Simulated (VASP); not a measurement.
A run of VASP 6.6.1 is set up as follows.

Contents of INCAR:

```
PREC     = Accurate       # precision mode
ENCUT    = 520            # plane-wave cutoff, eV
EDIFF    = 1E-6           # SCF threshold, eV
ISMEAR   = 0              # smearing method
SIGMA    = 0.01           # smearing width, eV
LREAL    = F              # projectors in reciprocal space
LASPH    = T              # aspherical terms in the spheres
NELM     = 60             # most SCF steps
ALGO     = Normal         # electronic algorithm
ISIF     = 2              # what is computed and relaxed
LWAVE    = F              # write WAVECAR
LCHARG   = T              # write CHGCAR
GGA      = CA             # functional
LELF     = T              # ELF
LVHAR    = T            
NBANDS   = 19             # bands
LUSENCCL = F
```

File KPOINTS:

```
regular mesh
0
Gamma
  6 6 6
```

POSCAR

```
CaF2
1.0
   -1.8924864476     -2.6763800000      1.9618496939
    1.8924864476     -2.6763800000      1.9618496939
    0.0000000000      0.0000000000      3.9236993877
Ca F
1 2
Direct
    0.0000000000      0.0000000000      0.0000000000
    0.2479459461      0.2479459461      0.2520540539
    0.7520540539      0.7520540539      0.7479459461
```

Potentials or basis: VASP PAW LDA potentials, release 64 (Ca_sv, F).

Command:

```bash
$ cat potpaw_LDA.64/Ca_sv/POTCAR potpaw_LDA.64/F/POTCAR > POTCAR
$ mpirun -np 1 vasp_std > vasp.out
```

(1) What does it give for the pressure?

(2) What does it give for the band gap on the k mesh?

(3) What does it give for the largest force?

## Answers

(1) -4.1 GPa.

(2) 6.97 eV, indirect (least direct gap 7.22 eV).

(3) 0.009 eV/Å.

The LDA single point behind this (3 atoms in its input) took 37 s of wall time on one NVIDIA H100 GPU, with one MPI rank of AMD EPYC 7R13 (Zen 3). The host and GPU were shared with other jobs.
